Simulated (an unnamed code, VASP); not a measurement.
**Si (amorphous Si): VASP beside the unnamed code**

Wanted: the spread between two codes on one cell, functional and k mesh. The cell is taken from a series of runs on this material, whose earlier steps may have relaxed, scaled, displaced or heated it; both programs get it as it stands.

Calculated with the unnamed code; plane waves, with VASP 6.6.1 beside it; PBE.

## Step 1: Set-up

The cell holds 169 atoms: 169 Si. Cell: a = 15.165 Å, b = 15.165 Å, c = 15.165 Å, α = 90.0°, β = 90.0°, γ = 90.0°. As first built, before any earlier steps moved the atoms or strained the cell (in the runner's words): 169 atoms (169 Si) placed at random at 2.26 g/cm^3, melted at 2500 K for 20 ps at fixed volume with the modified Tersoff potential (Kumagai, Izumi, Hara and Sakai, Comput. Mater. Sci. 39, 457 (2007)). Quenched from 2500 K to 300 K at 20 K/ps and fixed volume, held 5 ps. The density is a measured one.

## Step 2: VASP: single point, PBE

With cell and atoms fixed, the geometry can't cause a difference; cores, projectors, grids and the points listed under the comparison can.

Lines of VASP's logs that name or quote its potential files are left out.

INCAR

```
SYSTEM = Si
PREC = Accurate
ENCUT = 500
EDIFF = 1E-06
NELM = 120
ISMEAR = 0
SIGMA = 0.025
LREAL = Auto
ALGO = Normal
GGA = PE
NBANDS = 456
LORBIT = 11
LWAVE = .FALSE.
LCHARG = .FALSE.
ISIF = 2
LASPH = .TRUE.
GGA_COMPAT = .FALSE.
```

POSCAR

```
Si
1.0
   15.1647000000      0.0000000000      0.0000000000
    0.0000000000     15.1647000000      0.0000000000
    0.0000000000      0.0000000000     15.1647000000
Si
169
Direct
    0.9475400000      0.8715400000      0.3277700000
    0.3248300000      0.9711300000      0.2990000000
    0.1657700000      0.5149800000      0.6768700000
    0.7204400000      0.7976100000      0.4887400000
    0.4331600000      0.6306700000      0.8490700000
    0.4886800000      0.3855300000      0.9258800000
    0.6073700000      0.0184100000      0.4746500000
    0.5235500000      0.4558200000      0.3754000000
    0.2511200000      0.8645200000      0.6447000000
    0.1903600000      0.2654300000      0.0384200000
    0.9043200000      0.5086900000      0.0496800000
    0.6168600000      0.6862800000      0.6865900000
    0.7394000000      0.3104500000      0.4436000000
    0.1345200000      0.1207400000      0.3227300000
    0.9402500000      0.6531100000      0.0983300000
    0.8716600000      0.5175400000      0.7025700000
    0.3396400000      0.1784500000      0.4212700000
    0.3498200000      0.0234500000      0.4428600000
    0.0408800000      0.3511800000      0.5860700000
    0.4717800000      0.7409000000      0.9549900000
    0.8991300000      0.4743400000      0.3091700000
    0.5643700000      0.9952700000      0.8716000000
    0.7674400000      0.4256200000      0.8798700000
    0.6417600000      0.5806300000      0.9984000000
    0.7576000000      0.5222000000      0.3365900000
    0.9232000000      0.4754300000      0.5565600000
    0.3802500000      0.2444600000      0.7119700000
    0.8458400000      0.6845500000      0.8819100000
    0.1395000000      0.8769000000      0.4435400000
    0.1781500000      0.1705200000      0.8370300000
[... 133 atom lines left out ...]
    0.3371800000      0.0796800000      0.1882200000
    0.7274800000      0.9483200000      0.2635600000
    0.7978800000      0.1605700000      0.7990000000
    0.2061300000      0.9406300000      0.7746300000
    0.5927400000      0.1230900000      0.3575900000
    0.3694600000      0.2692100000      0.5564300000
```

KPOINTS

```
Automatic mesh
0
Gamma
1 1 1
0 0 0
```

The projector-augmented-wave data sets are Si (PBE family, release 64).

Command:

```
export OMP_NUM_THREADS=3
mpirun -np 1 vasp_gam
```

Numbers of over 12 decimals in the logs are rounded to 6 here.

Output:

```text
[banner, memory and clock lines left out]
running    1 mpi-ranks, on    1 nodes
[...]
Offloading initialized ...    1 GPUs detected
[...]
LDA part: xc-table for (Slater+PW92), standard interpolation
 POSCAR, INCAR and KPOINTS ok, starting setup
[...]
entering main loop
       N       E                     dE             d eps       ncg     rms          rms(c)
DAV:   1     0.322106207464E+04    0.32211E+04   -0.28608E+05   912   0.126E+03
DAV:   2    -0.477296995048E+03   -0.36984E+04   -0.34707E+04  1144   0.212E+02
DAV:   3    -0.876581392454E+03   -0.39928E+03   -0.38669E+03  1136   0.611E+01
DAV:   4    -0.890615923004E+03   -0.14035E+02   -0.13850E+02  1120   0.133E+01
[...]
DAV:  18    -0.874251549438E+03   -0.49252E-05   -0.29677E-06   904   0.216E-03    0.358E-03
DAV:  19    -0.874251551116E+03   -0.16775E-05   -0.88138E-07   672   0.134E-03    0.157E-03
DAV:  20    -0.874251551489E+03   -0.37272E-06   -0.45117E-07   624   0.956E-04
   1 F= -.87425155E+03 E0= -.87425090E+03  d E =-.130814E-02
```

Hardware: 1 × NVIDIA H100 80GB HBM3 (shared with other runs) with 1 MPI rank × 3 threads of AMD EPYC 7R13 (Zen 3), shared host.

From OUTCAR (step 2):

```text
  FREE ENERGIE OF THE ION-ELECTRON SYSTEM (eV)
  ---------------------------------------------------
  free  energy   TOTEN  =      -874.2515514887 eV

  energy  without entropy=     -874.2502433479  energy(sigma->0) =     -874.25089742

[... 1 further part left out ...]
```

The run ends at a pressure of -0.17 GPa, with forces up to 0.049 eV/Å.

## Step 3: unnamed code: single point, PBE

The unnamed code runs on its default PAW (the set named soft_2) files.

The same cell, functional, mesh and smearing now go to the unnamed code, which takes its cutoff from its data sets.

input.yaml

```yaml
crystal:
  lattice:
    - [15.1647, 0.0, 0.0]
    - [0.0, 15.1647, 0.0]
    - [0.0, 0.0, 15.1647]
  atoms:
    - { symbol: Si, position: [0.94754, 0.87154, 0.32777] }
    - { symbol: Si, position: [0.32483, 0.97113, 0.299] }
    - { symbol: Si, position: [0.16577, 0.51498, 0.67687] }
    - { symbol: Si, position: [0.72044, 0.79761, 0.48874] }
    - { symbol: Si, position: [0.43316, 0.63067, 0.84907] }
    - { symbol: Si, position: [0.48868, 0.38553, 0.92588] }
    - { symbol: Si, position: [0.60737, 0.01841, 0.47465] }
    - { symbol: Si, position: [0.52355, 0.45582, 0.3754] }
    - { symbol: Si, position: [0.25112, 0.86452, 0.6447] }
    - { symbol: Si, position: [0.19036, 0.26543, 0.03842] }
    - { symbol: Si, position: [0.90432, 0.50869, 0.04968] }
    - { symbol: Si, position: [0.61686, 0.68628, 0.68659] }
    - { symbol: Si, position: [0.7394, 0.31045, 0.4436] }
    - { symbol: Si, position: [0.13452, 0.12074, 0.32273] }
    - { symbol: Si, position: [0.94025, 0.65311, 0.09833] }
    - { symbol: Si, position: [0.87166, 0.51754, 0.70257] }
    - { symbol: Si, position: [0.33964, 0.17845, 0.42127] }
    - { symbol: Si, position: [0.34982, 0.02345, 0.44286] }
    - { symbol: Si, position: [0.04088, 0.35118, 0.58607] }
    - { symbol: Si, position: [0.47178, 0.7409, 0.95499] }
    - { symbol: Si, position: [0.89913, 0.47434, 0.30917] }
    - { symbol: Si, position: [0.56437, 0.99527, 0.8716] }
    - { symbol: Si, position: [0.76744, 0.42562, 0.87987] }
    - { symbol: Si, position: [0.64176, 0.58063, 0.9984] }
    - { symbol: Si, position: [0.7576, 0.5222, 0.33659] }
    - { symbol: Si, position: [0.9232, 0.47543, 0.55656] }
    - { symbol: Si, position: [0.38025, 0.24446, 0.71197] }
    - { symbol: Si, position: [0.84584, 0.68455, 0.88191] }
    - { symbol: Si, position: [0.1395, 0.8769, 0.44354] }
    - { symbol: Si, position: [0.17815, 0.17052, 0.83703] }
[... 133 atom lines left out ...]
    - { symbol: Si, position: [0.33718, 0.07968, 0.18822] }
    - { symbol: Si, position: [0.72748, 0.94832, 0.26356] }
    - { symbol: Si, position: [0.79788, 0.16057, 0.799] }
    - { symbol: Si, position: [0.20613, 0.94063, 0.77463] }
    - { symbol: Si, position: [0.59274, 0.12309, 0.35759] }
    - { symbol: Si, position: [0.36946, 0.26921, 0.55643] }
kpoints:
  mp_grid: { grid: [1, 1, 1] }
hamiltonian:
  xc: pbe
scf:
  occupations: { method: gaussian, width: 0.025 }
output:
  forces: true
  stress: true
  populations: intrinsic
  dos:
    method: { smearing: { sigma: 0.1 } }
    de: 0.1
    projected: { site_lists: { Si: [Si] } }
  eigenvalues: true
  write_density: true
  write_potential: true
  volumetric_format: npy
  elf: true
```

Command:

```
dft run input.yaml --threads 4 --pin off --max-ram 8192MiB --backend cpu --events-out ev --progress --plain --runs-dir out
```

Output:

```text
Engine: dft, aarch64-unknown-linux-gnu
Pseudopotentials: kind: paw
Pseudopotential: Si, paw, valence charge 4, recommended cutoff 420 eV (normal), Si.paw
Functional definition: PBE
  parameter kappa = 0.804
  parameter beta = 0.066725
  exchange = pbe_x(kappa = kappa, mu = beta*pi^2/3)
  correlation = pbe_c(beta = beta)
Crystal: 169 atoms, lattice volume = 3487.398 Å³
Basis set: ecut = 420 eV, 68243 PW (Γ), exchange–correlation on 216×216×216 points (8 copies of the dense FFT grid, shifted against one another)
Bands: 507, of which v1, the nominal top of the filled ones, is band 338 counted from 1 (337 counted from 0)
Symmetry: 1 space group operations
Space group: P1 (ITA 1), of the structure as read, at distance tolerance 1.5e-4 Å
k-points: 1
Non-local potential: Si, projectors of the file, l = 0: 2, l = 1: 2, l = 2: 2
PAW form: soft (Blöchl's): semilocal exchange-correlation on the pseudo side does not see the compensation charge
PAW one-centre angular grid: Si, 110 points (default); XC on 64 Gauss nodes
Initial density: superposition of atomic densities (neutral atoms: chi_scale 0, normalization atom), corrected by the library's trained network
Initial wavefunctions: pseudopotential atomic-orbital guess
Functional: x = pbe(κ = 0.804, μ = 0.219515), c = pbe(β = 0.066725)
SCF iter   1: F=—  HF=-107409.574012 eV  |F-HF|=—  |Δ(HF+E_count)|=         —  Δρ=3.37e-3  dr2=1.24e0  ethr=1.77e-3  ⟨swp⟩=6.0  Hψ=2345  notcnv=0  defer=83
preconditioner: auto → Resta (q_TF=auto, 2.076 Å⁻¹)  ε∞=5.7  [insulator: Δε(μ)=0.153 eV  Ē_g=7.544 eV  σ=0.025 eV  W_gap=1.00  n_scr=514 (ndim 8)  ℏωp=16.3 eV  f_vac=0.005  D(μ)=0.01/eV (n_scr^D=0)  ε∞_Penn≈5.7]
SCF iter   2: F=—  HF=-107409.441709 eV  |F-HF|=—  |Δ(HF+E_count)|=   1.32e-1  Δρ=1.77e-3  dr2=2.31e-1  ethr=1.83e-4  ⟨swp⟩=2.0  Hψ=590  notcnv=0  defer=135
SCF iter   3: F=—  HF=-107409.419671 eV  |F-HF|=—  |Δ(HF+E_count)|=   2.20e-2  Δρ=3.87e-4  dr2=8.72e-3  ethr=3.42e-5  ⟨swp⟩=2.0  Hψ=530  notcnv=0  defer=161
SCF iter   4: F=—  HF=-107409.423536 eV  |F-HF|=—  |Δ(HF+E_count)|=   3.86e-3  Δρ=1.21e-4  dr2=1.65e-3  ethr=1.29e-6  ⟨swp⟩=2.0  Hψ=656  notcnv=0  defer=161
SCF iter   5: F=—  HF=-107409.424516 eV  |F-HF|=—  |Δ(HF+E_count)|=   9.80e-4  Δρ=4.95e-5  dr2=3.56e-4  ethr=2.44e-7  ⟨swp⟩=2.0  Hψ=548  notcnv=0  defer=161
SCF iter   6: F=—  HF=-107409.424705 eV  |F-HF|=—  |Δ(HF+E_count)|=   1.88e-4  Δρ=1.81e-5  dr2=6.36e-5  ethr=5.27e-8  ⟨swp⟩=2.0  Hψ=548  notcnv=0  defer=161
SCF iter   7: F=—  HF=-107409.426366 eV  |F-HF|=—  |Δ(HF+E_count)|=   1.66e-3  Δρ=6.62e-6  dr2=6.10e-6  ethr=9.40e-9  ⟨swp⟩=3.0  Hψ=1031  notcnv=0  defer=161
SCF iter   8: F=—  HF=-107409.426372 eV  |F-HF|=—  |Δ(HF+E_count)|=   5.43e-6  Δρ=2.29e-6  dr2=8.48e-7  ethr=9.02e-10  ⟨swp⟩=2.0  Hψ=608  notcnv=0  defer=161
SCF iter   9: F=—  HF=-107409.426372 eV  |F-HF|=—  |Δ(HF+E_count)|=   7.35e-7  Δρ=8.57e-7  dr2=1.11e-7  ethr=1.25e-10  ⟨swp⟩=2.0  Hψ=667  notcnv=0  defer=161
SCF iter  10: F=-107409.426373 eV  HF=-107409.426373 eV  |F-HF|=2.65e-9  |Δ(HF+E_count)|=   7.53e-8  Δρ=3.10e-7  dr2=1.50e-8  ethr=1.48e-11  ⟨swp⟩=21.0  Hψ=4383  notcnv=0
SCF 1 converged in 10 iterations: F = -107409.426373 eV  dr2 = 1.50e-8
  greatest PAW one-centre occupation: 0.689 electrons in one spin orbital (limit 2), on the Si atom at site 60 (counted from 0), in its partial waves of l = 0
SCF converged after 10 iterations
Free energy (F): -107409.426373 eV
Harris-Foulkes:  -107409.426373 eV  (|F-HF|=2.65e-9)
Internal energy: -107409.425027 eV  (E = F + TS)
E sigma→0 (E₀):  -107409.425700 eV
Entropy (-TS):   -0.001345 eV (-0.008 meV/atom)
Fermi energy:    6.060893 eV
--- Per-component energies (eV) ---
  E_band       = 639.994291
  E_kinetic    = 6746.395656
  E_local      = -5968.622395  (includes V_loc(G=0)·N_el)
  E_nonlocal   = 4365.552959
  E_hartree    = 1876.985932
  E_xc         = -9298.819008
  E_vxc        = -7861.241711  (∫ρ·V_xc dr)
  E_paw        = -86635.769545  (= ΣΔE_a)
  E_vpaw       = -396.062463  (= ΣTr[D̂ρ^β])
  E_aug_tail   = 0.001072  (compensation charges beyond the density's cutoff)
  E_ewald      = -18495.149698
  E_smearing   = -0.001345  (= −TS)
  E_closure    = 0.000000  (closes the sum)
  Σ components = -107409.426373   (vs F -107409.426373, Δ=0.00e0)
--- Forces (eV/Å), atoms counted from 1 ---
  atom   1  Si     0.00778189     0.00683669     0.00191399
  atom   2  Si     0.00859003     0.00817137    -0.00039022
  atom   3  Si    -0.00356000    -0.00472242     0.00940021
  atom   4  Si    -0.00826023    -0.00119355    -0.00278662
  atom   5  Si     0.01162972     0.00214569     0.00009817
  atom   6  Si     0.00278357    -0.00042995     0.00016632
  atom   7  Si     0.00519597     0.00224736     0.00236886
  atom   8  Si    -0.00940721    -0.00066671     0.00566153
  atom   9  Si     0.00481772    -0.00586476     0.00103232
[...]
--- Stress (GPa, compression-positive) ---
        0.258040       0.706713       0.135122
        0.706713       0.064276      -0.054875
        0.135122      -0.054875      -0.601384
  P = ⅓ Tr σ = -0.0930 GPa (-0.930 kbar)
--- Band table (eV) ---
  k-point 0: bands = [... 334 lower, 5.8021, 5.8424, 5.9572, 6.0173, 6.1045, 6.1635, 6.2362, 6.2494, ... 165 higher]
--- intrinsic populations: 169 sites ---
  site symbol       q [e]
     0     Si      4.0004
     1     Si      4.0013
     2     Si      4.0262
     3     Si      4.0473
     4     Si      4.0165
     5     Si      4.0038
     6     Si      4.0136
     7     Si      3.9197
     8     Si      3.9643
     9     Si      3.9992
    10     Si      4.0043
    11     Si      3.9968
    12     Si      3.9883
    13     Si      4.0244
    14     Si      3.9717
    15     Si      3.9389
    16     Si      4.0427
    17     Si      4.0035
    18     Si      3.9716
    19     Si      3.9796
    20     Si      4.0204
    21     Si      3.9632
    22     Si      3.9728
    23     Si      4.0004
[...]
161     Si      4.0009
   162     Si      4.0211
   163     Si      4.0485
   164     Si      4.0122
   165     Si      4.0011
   166     Si      4.0217
   167     Si      3.9966
   168     Si      3.9869
  spilling = 0.000000 (of n_electrons = 676.000000)
```

Wall time 1.7 min (4 threads of Arm Neoverse V1, shared host); peak memory 4.5 GiB.

## Step 4: Differences

Known differences besides the potentials themselves: the cutoff is 420 eV in the unnamed code and 500 eV in VASP (PREC = Accurate, projectors in real space). Total energies have different zeros and are not compared.

Both answers:

```csv
quantity,unnamed code,VASP,difference
pressure (GPa),-0.09,-0.17,+0.07
gap on the k mesh (eV),0.087,0.088,0.000
```

The largest component of a force difference here is 9 meV/Å. A gap on the mesh is an upper bound, since the band edges may lie between its points.

## Step 5: Outcome

| Quantity | Value |
| --- | --- |
| difference in gap on the k mesh (single point, PBE) | -3.8e-4 eV |

**Reading.** The difference in gap on the k mesh is -3.8e-4 eV (single point, PBE), within the 0.08 eV picked in this series as the mark of a large difference. How closely two codes agree says nothing of how well the functional describes the real material.

[Lines on the potential files, build, host, timing and source positions are cut from VASP's logs without a mark.]

[Logs are printed without paths, hosts, clocks, repeated set-up lines and the standing remarks that a program may print on its own settings, such as how far it seeks lower states.]

[Hosts, paths, dates, database ids (printed as entryN), source tags and the programs' standing remarks are cut or masked in the printed files.]

[VASP runs that did not converge can be left out without a line of their own.]
